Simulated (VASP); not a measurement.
# ScIr2 (Fd-3m) in VASP: further runs, part 2 of 2

VASP 6.6.1. The steps go on from the part before.

### 3 Single point, PBEsol

This run uses another cell than the first one, of 17.19 Å³/atom, 1.020 times its volume.

File INCAR:

```
PREC = Accurate
ENCUT = 520
EDIFF = 1E-7
ISMEAR = 0
SIGMA = 0.1
LREAL = False
LASPH = True
NELM = 100
ALGO = Normal
ISIF = 2
LWAVE = False
LCHARG = False
GGA = PS
NBANDS = 38
```

File KPOINTS:

```
regular mesh
0
Gamma
  6 6 6
```

File POSCAR:

```
ScIr2
1.0
    0.0000000000      3.7223476496      3.7223476496
    3.7223476496      0.0000000000      3.7223476496
    3.7223476496      3.7223476496      0.0000000000
Sc Ir
2 4
Direct
    0.0000000000      0.0000000000      0.0000000000
    0.2500000000      0.2500000000      0.2500000000
    0.6250000000      0.6250000000      0.6250000000
    0.1250000000      0.6250000000      0.6250000000
    0.6250000000      0.6250000000      0.1250000000
    0.6250000000      0.1250000000      0.6250000000
```

Potentials or basis: VASP PAW PBE potentials, release 64 (Sc_sv, Ir).

Started as:

```sh
$ cat potpaw_PBE.64/Sc_sv/POTCAR potpaw_PBE.64/Ir/POTCAR > POTCAR
$ mpirun -np 1 vasp_std > vasp.out
```

OUTCAR:

```text
PREC = Accurate
   ENCUT = 520
   EDIFF = 1E-7
   ISMEAR = 0
   LREAL = False
   LASPH = True
   NELM = 100
   ISIF = 2
   GGA = PS

 ion  position               nearest neighbor table
   1  0.000  0.000  0.000-   3 3.09   5 3.09   3 3.09   5 3.09   4 3.09   6 3.09   4 3.09   6 3.09
                             6 3.09   3 3.09   5 3.09   4 3.09   2 3.22   2 3.22   2 3.22   2 3.22
   2  0.250  0.250  0.250-   4 3.09   6 3.09   4 3.09   6 3.09   3 3.09   5 3.09   3 3.09   5 3.09
                             3 3.09   5 3.09   4 3.09   6 3.09   1 3.22   1 3.22   1 3.22   1 3.22
   3  0.625  0.625  0.625-   4 2.63   5 2.63   6 2.63   5 2.63   6 2.63   4 2.63   1 3.09   2 3.09
                             1 3.09   2 3.09   1 3.09   2 3.09
   4  0.125  0.625  0.625-   3 2.63   5 2.63   6 2.63   3 2.63   5 2.63   6 2.63   2 3.09   2 3.09
                             1 3.09   1 3.09   2 3.09   1 3.09
   5  0.625  0.625  0.125-   3 2.63   3 2.63   4 2.63   6 2.63   6 2.63   4 2.63   1 3.09   2 3.09
                             1 3.09   2 3.09   1 3.09   2 3.09
   6  0.625  0.125  0.625-   3 2.63   5 2.63   3 2.63   4 2.63   5 2.63   4 2.63   2 3.09   2 3.09
                             1 3.09   1 3.09   1 3.09   2 3.09

  LATTYP: Found a face centered cubic cell.
 ALAT       =     7.4446952992

  Lattice vectors:
[... 186 lines left out ...]

 k-point     1 :       0.0000    0.0000    0.0000
  band No.  band energies     occupation
      1     -42.5326      2.00000
      2     -42.4858      2.00000
      3     -21.2777      2.00000
      4     -21.2777      2.00000
      5     -21.2777      2.00000
      6     -21.1512      2.00000
[... 645 lines left out ...]
     37       9.8569      0.00000
     38       9.8855      0.00000

------------------------ aborting loop because EDIFF is reached ----------------------------------------

  FORCE on cell =-STRESS in cart. coord.  units (eV):
  Direction    XX          YY          ZZ          XY          YZ          ZX
  --------------------------------------------------------------------------------------
  -------------------------------------------------------------------------------------
  Total       -6.4264649     -6.4264649     -6.4264649      0.0000000      0.0000000     -0.0000000
  in kB      -99.8164069    -99.8164069    -99.8164069      0.0000000      0.0000000     -0.0000000
  external PRESSURE =     -99.8164069 kB  Pullay stress =       0.0000000 kB

 VOLUME and BASIS-vectors are now :
 -----------------------------------------------------------------------------
  energy-cutoff  :      520.00
  volume of cell :      103.15
      direct lattice vectors                 reciprocal lattice vectors
     0.000000000  3.722347650  3.722347650    -0.134323832  0.134323832  0.134323832
     3.722347650  0.000000000  3.722347650     0.134323832 -0.134323832  0.134323832
     3.722347650  3.722347650  0.000000000     0.134323832  0.134323832 -0.134323832

 POSITION                                       TOTAL-FORCE (eV/Angst)
 -----------------------------------------------------------------------------------
      0.00000      0.00000      0.00000         0.000000      0.000000      0.000000
      1.86117      1.86117      1.86117        -0.000000     -0.000000     -0.000000
      4.65293      4.65293      4.65293         0.000000      0.000000      0.000000
      4.65293      2.79176      2.79176         0.000000      0.000000      0.000000
      2.79176      2.79176      4.65293         0.000000      0.000000      0.000000
      2.79176      4.65293      2.79176         0.000000      0.000000      0.000000
 -----------------------------------------------------------------------------------
    total drift:                                0.000000      0.000000      0.000000

  FREE ENERGIE OF THE ION-ELECTRON SYSTEM (eV)
  ---------------------------------------------------
  free  energy   TOTEN  =       -56.7143449072 eV

  energy  without entropy=      -56.6865235301  energy(sigma->0) =      -56.70043422
```

Wall time 2.6 min (1 thread of AMD EPYC 7R13, shared host); peak memory 0.23 GiB.

Results:

```yaml
Free_energy: -56.7143 eV
Pressure: -10.0 GPa
Band_gap_on_the_k_mesh: zero (band 29 reaches 7.12 eV, above the bottom of band 30 at 6.56 eV)
```

Caveat: the PAW data sets were made with another functional, which shifts forces and pressure a little; spin-orbit coupling is left out, which moves the levels of the heavy elements.

### 4 Single point, PBEsol

This run uses another cell than the first one, of 17.52 Å³/atom, 1.039 times its volume.

File INCAR:

```
SYSTEM = ScIr2
  ALGO = Normal
  EDIFF = 1E-7
  ENCUT = 520
  GGA = PS
  ISIF = 2
  ISMEAR = 0
  LASPH = .True.
  LCHARG = .False.
  LREAL = .False.
  LWAVE = .False.
  NBANDS = 38
  NELM = 60
  PREC = Accurate
  SIGMA = 0.1
```

File KPOINTS:

```
k-points
0
Gamma
  6 6 6
  0 0 0
```

Edit POSCAR of step 3 so:

```diff
@@ -2,5 +2,5 @@
 1.0
-    0.0000000000      3.7223476496      3.7223476496
-    3.7223476496      0.0000000000      3.7223476496
-    3.7223476496      3.7223476496      0.0000000000
+    0.0000000000      3.7460575096      3.7460575096
+    3.7460575096      0.0000000000      3.7460575096
+    3.7460575096      3.7460575096      0.0000000000
 Sc Ir
```

Potentials or basis: VASP PAW PBE potentials, release 64 (Sc_sv, Ir).

Started as:

```sh
$ cat potpaw_PBE.64/Sc_sv/POTCAR potpaw_PBE.64/Ir/POTCAR > POTCAR
$ mpirun -np 1 vasp_std > vasp.out
```

OUTCAR:

```text
SYSTEM = ScIr2
   EDIFF = 1E-7
   ENCUT = 520
   GGA = PS
   ISIF = 2
   ISMEAR = 0
   LASPH = .True.
   LREAL = .False.
   NELM = 60
   PREC = Accurate

 ion  position               nearest neighbor table
   1  0.000  0.000  0.000-   3 3.11   5 3.11   6 3.11   3 3.11   4 3.11   5 3.11   3 3.11   4 3.11
                             6 3.11   4 3.11   5 3.11   6 3.11   2 3.24   2 3.24   2 3.24   2 3.24
   2  0.250  0.250  0.250-   4 3.11   5 3.11   6 3.11   3 3.11   4 3.11   6 3.11   3 3.11   4 3.11
[... 862 lines left out ...]
  -------------------------------------------------------------------------------------
  Total       -8.8270133     -8.8270133     -8.8270133     -0.0000000      0.0000000      0.0000000
  in kB     -134.5151023   -134.5151023   -134.5151023     -0.0000000      0.0000000      0.0000000
  external PRESSURE =    -134.5151023 kB  Pullay stress =       0.0000000 kB

 VOLUME and BASIS-vectors are now :
 -----------------------------------------------------------------------------
  energy-cutoff  :      520.00
  volume of cell :      105.14
      direct lattice vectors                 reciprocal lattice vectors
     0.000000000  3.746057510  3.746057510    -0.133473658  0.133473658  0.133473658
     3.746057510  0.000000000  3.746057510     0.133473658 -0.133473658  0.133473658
     3.746057510  3.746057510  0.000000000     0.133473658  0.133473658 -0.133473658

 POSITION                                       TOTAL-FORCE (eV/Angst)
 -----------------------------------------------------------------------------------
      0.00000      0.00000      0.00000        -0.000000     -0.000000      0.000000
      1.87303      1.87303      1.87303         0.000000      0.000000     -0.000000
      4.68257      4.68257      4.68257        -0.000000     -0.000000      0.000000
      4.68257      2.80954      2.80954        -0.000000     -0.000000      0.000000
      2.80954      2.80954      4.68257        -0.000000     -0.000000      0.000000
      2.80954      4.68257      2.80954        -0.000000     -0.000000      0.000000
 -----------------------------------------------------------------------------------
    total drift:                                0.000000      0.000000      0.000000

  FREE ENERGIE OF THE ION-ELECTRON SYSTEM (eV)
  ---------------------------------------------------
  free  energy   TOTEN  =       -56.5697689965 eV

  energy  without entropy=      -56.5415010174  energy(sigma->0) =      -56.55563501
```

Run time: 2.7 min. Hardware: 1 thread of AMD EPYC 7R13, shared host; peak memory 0.23 GiB.

Results:

* Free energy: -56.5698 eV
* Pressure: -13.5 GPa
* Band gap on the k mesh: zero (band 29 reaches 6.90 eV, above the bottom of band 30 at 6.35 eV)

Caveat: the PAW data sets were made with another functional, which shifts forces and pressure a little; spin-orbit coupling is left out, which moves the levels of the heavy elements.

### 5 Overview

```tsv
cell	gap on the mesh (eV)	pressure (GPa)
a = 5.230 Å, angles 60.0°, 6 atoms	none	-6.1
a = 5.264 Å, angles 60.0°, 6 atoms	none	-10.0
a = 5.298 Å, angles 60.0°, 6 atoms	none	-13.5
```

Alike in all rows: task single point; level PBEsol; potentials or basis VASP PAW PBE potentials, release 64 (Sc_sv, Ir); no spin polarisation; k mesh 6 × 6 × 6; cutoff (eV) 520; smearing gaussian 0.1 eV.

Caveats: the PAW data sets were made with another functional, which shifts forces and pressure a little; spin-orbit coupling is left out, which moves the levels of the heavy elements.

Absolute energies hang on the potentials; compare differences alone.
